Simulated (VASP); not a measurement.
# Nb2AlC (P6_3/mmc) in VASP: single point with PBEsol

Aim: the single point of Nb2AlC with PBEsol.

All numbers are computed with VASP 6.6.1; they aren't measurements. Logs are shortened: lines on timing, memory, paths and dates and some standing lists are left out, and cuts for length are marked.

### 1 The crystal as given

It takes space group P6_3/mmc (No. 194, hexagonal). The conventional cell has a = 3.092 Å, b = 3.092 Å, c = 13.844 Å, α = 90.00°, β = 90.00°, γ = 120.00°. Al (site symmetry -6m2) has 6 Nb at 2.86 Å and 6 Al at 3.09 Å as nearest neighbours. Nb (site symmetry 3m) is surrounded by 3 C at 2.17 Å. C (site symmetry -3m) is surrounded by 6 Nb at 2.17 Å.

The cell is a database's computed one.

### 2 Single point, PBEsol

Contents of INCAR:

```
PREC = Accurate ; ENCUT = 520
EDIFF = 1E-6 ; ISMEAR = 0
SIGMA = 0.1 ; LREAL = False
LASPH = True ; NELM = 100
ALGO = Fast ; ISIF = 2
LWAVE = False ; LCHARG = False
GGA = PS ; NBANDS = 43
```

Contents of KPOINTS:

```
Automatic mesh
0
Gamma
  15 15 4
```

Contents of POSCAR:

```
Nb2AlC
1.0
    3.0916410781      0.0000000000      0.0000000000
   -1.5458205390      2.6774397130      0.0000000000
    0.0000000000      0.0000000000     13.8435511724
Al Nb C
2 4 2
Direct
    0.3333333333      0.6666666667      0.7500000000
    0.6666666667      0.3333333333      0.2500000000
    0.3333333333      0.6666666667      0.0889802354
    0.6666666667      0.3333333333      0.5889802354
    0.6666666667      0.3333333333      0.9110197646
    0.3333333333      0.6666666667      0.4110197646
    0.0000000000      0.0000000000      0.0000000000
    0.0000000000      0.0000000000      0.5000000000
```

Potentials or basis: VASP PAW PBE potentials, release 64 (Al, Nb_sv, C).

The run is started by

```sh
cat potpaw_PBE.64/Al/POTCAR potpaw_PBE.64/Nb_sv/POTCAR potpaw_PBE.64/C/POTCAR > POTCAR
mpirun -np 1 vasp_std > vasp.out
```

OUTCAR:

```text
PREC = Accurate
   ENCUT = 520
   EDIFF = 1E-6
   ISMEAR = 0
   LREAL = False
   LASPH = True
   NELM = 100
   ISIF = 2
   GGA = PS

 ion  position               nearest neighbor table
   1  0.333  0.667  0.750-   4 2.86   5 2.86   4 2.86   5 2.86   4 2.86   5 2.86
   2  0.667  0.333  0.250-   3 2.86   6 2.86   3 2.86   6 2.86   3 2.86   6 2.86
   3  0.333  0.667  0.089-   7 2.17   7 2.17   7 2.17   2 2.86   2 2.86   2 2.86   5 3.04   5 3.04
                             5 3.04
   4  0.667  0.333  0.589-   8 2.17   8 2.17   8 2.17   1 2.86   1 2.86   1 2.86   6 3.04   6 3.04
                             6 3.04
   5  0.667  0.333  0.911-   7 2.17   7 2.17   7 2.17   1 2.86   1 2.86   1 2.86   3 3.04   3 3.04
                             3 3.04
   6  0.333  0.667  0.411-   8 2.17   8 2.17   8 2.17   2 2.86   2 2.86   2 2.86   4 3.04   4 3.04
                             4 3.04
   7  0.000  0.000  0.000-   3 2.17   5 2.17   3 2.17   5 2.17   5 2.17   3 2.17
   8  0.000  0.000  0.500-   4 2.17   6 2.17   6 2.17   4 2.17   4 2.17   6 2.17

  LATTYP: Found a hexagonal cell.
 ALAT       =     3.0916410781
 C/A-ratio  =     4.4777355530

  Lattice vectors:

 A1 = (   3.0916410781,   0.0000000000,   0.0000000000)
 A2 = (  -1.5458205390,   2.6774397130,   0.0000000000)
 A3 = (   0.0000000000,   0.0000000000,  13.8435511724)

Analysis of symmetry for initial positions (statically):
=====================================================================
 Subroutine PRICEL returns:
 Original cell was already a primitive cell.

 Routine SETGRP: Setting up the symmetry group for a
 hexagonal supercell.

 Subroutine GETGRP returns: Found 24 space group operations
 (whereof 12 operations were pure point group operations)
 out of a pool of 24 trial point group operations.

The static configuration has the point symmetry D_3d.
 The point group associated with its full space group is D_6h.

Analysis of symmetry for dynamics (positions and initial velocities):
=====================================================================
 Subroutine PRICEL returns:
 Original cell was already a primitive cell.

 Routine SETGRP: Setting up the symmetry group for a
 hexagonal supercell.

 Subroutine GETGRP returns: Found 24 space group operations
 (whereof 12 operations were pure point group operations)
 out of a pool of 24 trial point group operations.

The dynamic configuration has the point symmetry D_3d.
 The point group associated with its full space group is D_6h.

 Subroutine INISYM returns: Found 24 space group operations
 (whereof 12 operations are pure point group operations),
 and found     1 'primitive' translations

----------------------------------------------------------------------------------------

                                     Primitive cell

  volume of cell :     114.5925

  direct lattice vectors                    reciprocal lattice vectors
     3.091641078  0.000000000  0.000000000     0.323452812  0.186745568  0.000000000
    -1.545820539  2.677439713  0.000000000     0.000000000  0.373491136  0.000000000
     0.000000000  0.000000000 13.843551172     0.000000000  0.000000000  0.072235800

  length of vectors
     3.091641078  3.091641078 13.843551172     0.373491136  0.373491136  0.072235800

  position of ions in fractional coordinates (direct lattice)
     0.333333333  0.666666667  0.750000000
     0.666666667  0.333333333  0.250000000
     0.333333333  0.666666667  0.088980235
     0.666666667  0.333333333  0.588980235
     0.666666667  0.333333333  0.911019765
     0.333333333  0.666666667  0.411019765
     0.000000000  0.000000000  0.000000000
     0.000000000  0.000000000  0.500000000

  ion indices of the primitive-cell ions
   primitive index   ion index
                 1           1
                 2           2
                 3           3
                 4           4
                 5           5
                 6           6
                 7           7
                 8           8

----------------------------------------------------------------------------------------

 KPOINTS: Automatic mesh

Automatic generation of k-mesh.
 Grid dimensions read from file:
 generate k-points for:   15   15    4

 Generating k-lattice:

  Cartesian coordinates                     Fractional coordinates (reciprocal lattice)
     0.021563521  0.012449705  0.000000000     0.066666667 -0.000000000  0.000000000
     0.000000000  0.024899409  0.000000000     0.000000000  0.066666667  0.000000000
     0.000000000  0.000000000  0.018058950     0.000000000  0.000000000  0.250000000

  Length of vectors
     0.024899409  0.024899409  0.018058950

  Shift w.r.t. Gamma in fractional coordinates (k-lattice)
     0.000000000  0.000000000  0.000000000

 Subroutine IBZKPT returns following result:
 ===========================================

 Found     81 irreducible k-points:

 Following reciprocal coordinates:
            Coordinates               Weight
  0.000000  0.000000  0.000000      1.000000
  0.066667  0.000000  0.000000      6.000000
  0.133333 -0.000000  0.000000      6.000000
  0.200000  0.000000  0.000000      6.000000
  0.266667 -0.000000  0.000000      6.000000
  0.333333 -0.000000  0.000000      6.000000
[... 16 lines left out ...]
  0.333333  0.200000  0.000000     12.000000
  0.400000  0.200000  0.000000      6.000000
 [... further k-points ...]
   k-points           NKPTS =     81   k-points in BZ     NKDIM =     81   number of bands    NBANDS=     43
   number of dos      NEDOS =    301   number of ions     NIONS =      8
   total plane-waves  NPLWV =  62208
   dimension x,y,z NGX =    24 NGY =   24 NGZ =  108
   dimension x,y,z NGXF=    48 NGYF=   48 NGZF=  216
   ions per type =               2   4   2
   NGX,Y,Z   is equivalent  to a cutoff of  12.91, 12.91, 12.97 a.u.
   NGXF,Y,Z  is equivalent  to a cutoff of  25.81, 25.81, 25.94 a.u.
 SYSTEM =  unknown system
   PREC   = accura    normal or accurate (medium, high low for compatibility)
   ISTART =      0    job   : 0-new  1-cont  2-samecut
   ICHARG =      2    charge: 1-file 2-atom 10-const
   ISPIN  =      1    spin polarized calculation?
   LNONCOLLINEAR =      F non collinear calculations
   LSORBIT =      F    spin-orbit coupling
   LASPH  =      T    aspherical Exc in radial PAW
   ENCUT  =  520.0 eV  38.22 Ry    6.18 a.u.   5.75  5.75 25.74*2*pi/ulx,y,z
   NELM   =    100;   NELMIN=  2; NELMDL= -5     # of ELM steps
   EDIFF  = 0.1E-05   stopping-criterion for ELM
   LREAL  =      F    real-space projection
   EDIFFG = 0.1E-04   stopping-criterion for IOM
   NSW    =      0    number of steps for IOM
   IBRION =     -1    ionic relax: 0-MD 1-quasi-New 2-CG
   NFREE  =      0    steps in history (QN), initial steepest desc. (CG)
   ISIF   =      2    stress and relaxation
   ISYM   =      2    0-nonsym 1-usesym 2-fastsym
   POTIM  = 0.5000    time-step for ionic-motion
   TEBEG  =    0.0;   TEEND  =   0.0 temperature during run
   PSTRESS=    0.0 pullay stress
   NELECT =      66.0000    total number of electrons
   NUPDOWN=      -1.0000    fix difference up-down
   EMIN   =  10.00;   EMAX   =-10.00  energy-range for DOS
   EFERMI =   0.00;   METHOD = LEGACY
   ISMEAR =     0;   SIGMA  =   0.10  broadening in eV -4-tet -1-fermi 0-gaus
   EFERMI_NEDOS =   21; number of points for ismear=-14 and -15
   IALGO  =     68    algorithm
   IMIX   =      4    mixing-type and parameters
     AMIX     =   0.40;   BMIX     =  1.00
     AMIX_MAG =   1.60;   BMIX_MAG =  1.00
  volume/ion in A,a.u.               =      14.32        96.66
  Fermi-wavevector in a.u.,A,eV,Ry     =   1.362084  2.573966 25.242538  1.855274
  Thomas-Fermi vector in A             =   2.488605
   LORBIT       =      0    0 simple, 1 ext, 2 COOP (PROOUT), +10 PAW based schemes
   GGA     = PS    functional components
   LHFCALC =     F    Hartree Fock is set to
   AEXX    =    0.0000 exact exchange contribution
   IVDW    =     0    specifies the selected vdW correction
   LEPSILON=     F    determine dielectric tensor
   LRPA    =     F    only Hartree local field effects (RPA)
 non-spin polarized calculation
 RMM-DIIS sequential band-by-band and
 Gauss-broadening in eV      SIGMA  =   0.10
  energy-cutoff  :      520.00
  volume of cell :      114.59
 maximum number of plane-waves:      3106
 NGX is ok and might be reduce to    24
   NGX = 11   NGY = 11   NGZ = 51

 number of electron      66.0000004 magnetization

 Free energy of the ion-electron system (eV)
  ---------------------------------------------------
  ext. energy  EPLUGINS =         0.00000000
  ---------------------------------------------------
  free energy    TOTEN  =       -75.97887897 eV

  energy without entropy =      -75.95797930  energy(sigma->0) =      -75.96842914

 E-fermi :  10.4645     XC(G=0): -12.0994

 val. band max:       10.4351863775   @ k =   0.0667   0.0667   0.0000
 cond. band min:      10.4670017401   @ k =   0.2667   0.1333   0.2500
 fundamental gap:      0.0318153626
 Fermi energy:        10.4644809339

 k-point     1 :       0.0000    0.0000    0.0000
  band No.  band energies     occupation
      1     -44.5182      2.00000
      2     -44.5180      2.00000
      3     -44.4296      2.00000
      4     -44.4294      2.00000
      5     -21.0380      2.00000
      6     -21.0304      2.00000
[... 35 lines left out ...]
     42      13.5133      0.00000
     43      13.6145      0.00000

 k-point     2 :       0.0667    0.0000    0.0000
  band No.  band energies     occupation
      1     -44.5134      2.00000
      2     -44.5133      2.00000
      3     -44.4265      2.00000
      4     -44.4263      2.00000
      5     -21.0292      2.00000
      6     -21.0218      2.00000
[... 1004 lines left out ...]
 k-point    24 :       0.4000    0.2000    0.0000
  band No.  band energies     occupation
      1     -44.3843      2.00000
      2     -44.3842      2.00000
      3     -44.3661      2.00000
      4     -44.3660      2.00000
      5     -21.0080      2.00000
      6     -21.0068      2.00000
[... 35 lines left out ...]
     42      14.0154      0.00000
     43      14.5743      0.00000

 [... further k-points ...]

------------------------ aborting loop because EDIFF is reached ----------------------------------------

  FORCE on cell =-STRESS in cart. coord.  units (eV):
  Direction    XX          YY          ZZ          XY          YZ          ZX
  --------------------------------------------------------------------------------------
  -------------------------------------------------------------------------------------
  Total       -0.2921128     -0.2921128     -0.2555958     -0.0000000      0.0000000      0.0000000
  in kB       -4.0841806     -4.0841806     -3.5736167     -0.0000000      0.0000000      0.0000000
  external PRESSURE =      -3.9139926 kB  Pullay stress =       0.0000000 kB

 VOLUME and BASIS-vectors are now :
 -----------------------------------------------------------------------------
  energy-cutoff  :      520.00
  volume of cell :      114.59
      direct lattice vectors                 reciprocal lattice vectors
     3.091641078  0.000000000  0.000000000     0.323452812  0.186745568  0.000000000
    -1.545820539  2.677439713  0.000000000     0.000000000  0.373491136  0.000000000
     0.000000000  0.000000000 13.843551172     0.000000000  0.000000000  0.072235800

 POSITION                                       TOTAL-FORCE (eV/Angst)
 -----------------------------------------------------------------------------------
     -0.00000      1.78496     10.38266        -0.000000      0.000000      0.000000
      1.54582      0.89248      3.46089         0.000000     -0.000000      0.000000
     -0.00000      1.78496      1.23180        -0.000000      0.000000     -0.016968
      1.54582      0.89248      8.15358         0.000000     -0.000000     -0.016968
      1.54582      0.89248     12.61175         0.000000     -0.000000      0.016968
     -0.00000      1.78496      5.68997        -0.000000      0.000000      0.016968
      0.00000      0.00000      0.00000        -0.000000      0.000000      0.000000
      0.00000      0.00000      6.92178        -0.000000      0.000000      0.000000
 -----------------------------------------------------------------------------------
    total drift:                                0.000000     -0.000000      0.000000

  FREE ENERGIE OF THE ION-ELECTRON SYSTEM (eV)
  ---------------------------------------------------
  free  energy   TOTEN  =       -75.9788789713 eV

  energy  without entropy=      -75.9579792994  energy(sigma->0) =      -75.96842914
```

Run time: 9.7 min. Hardware: 1 thread of Intel Xeon 6975P-C (Granite Rapids), shared host; peak memory 0.46 GiB.

Results:

```yaml
Free_energy: -75.9789 eV
Pressure: -0.4 GPa
Largest_force: 0.017 eV/Å
Band_gap_on_the_k_mesh: none (metal or under the smearing width)
```

Forces on the atoms (eV/Å):
```
Al   0.000  0.000  0.000
Al   0.000  0.000  0.000
Nb   0.000  0.000 -0.017
Nb   0.000  0.000 -0.017
Nb   0.000  0.000  0.017
Nb   0.000  0.000  0.017
C    0.000  0.000  0.000
C    0.000  0.000  0.000
```

Levels at points of the mesh, in eV from the Fermi level:
```tsv
k point	band 29	band 30	band 31	band 32	band 33	band 34	band 35	band 36	band 37	band 38
(0.00, 0.00, 0.00)	-1.50	-0.94	-0.35	-0.35	-0.32	-0.32	1.06	1.06	1.17	1.17
(0.00, 0.00, 0.50)	-1.13	-1.13	-0.34	-0.34	-0.34	-0.34	1.11	1.11	1.11	1.12
```

Caveat: the PAW data sets were made with another functional, which shifts forces and pressure a little.
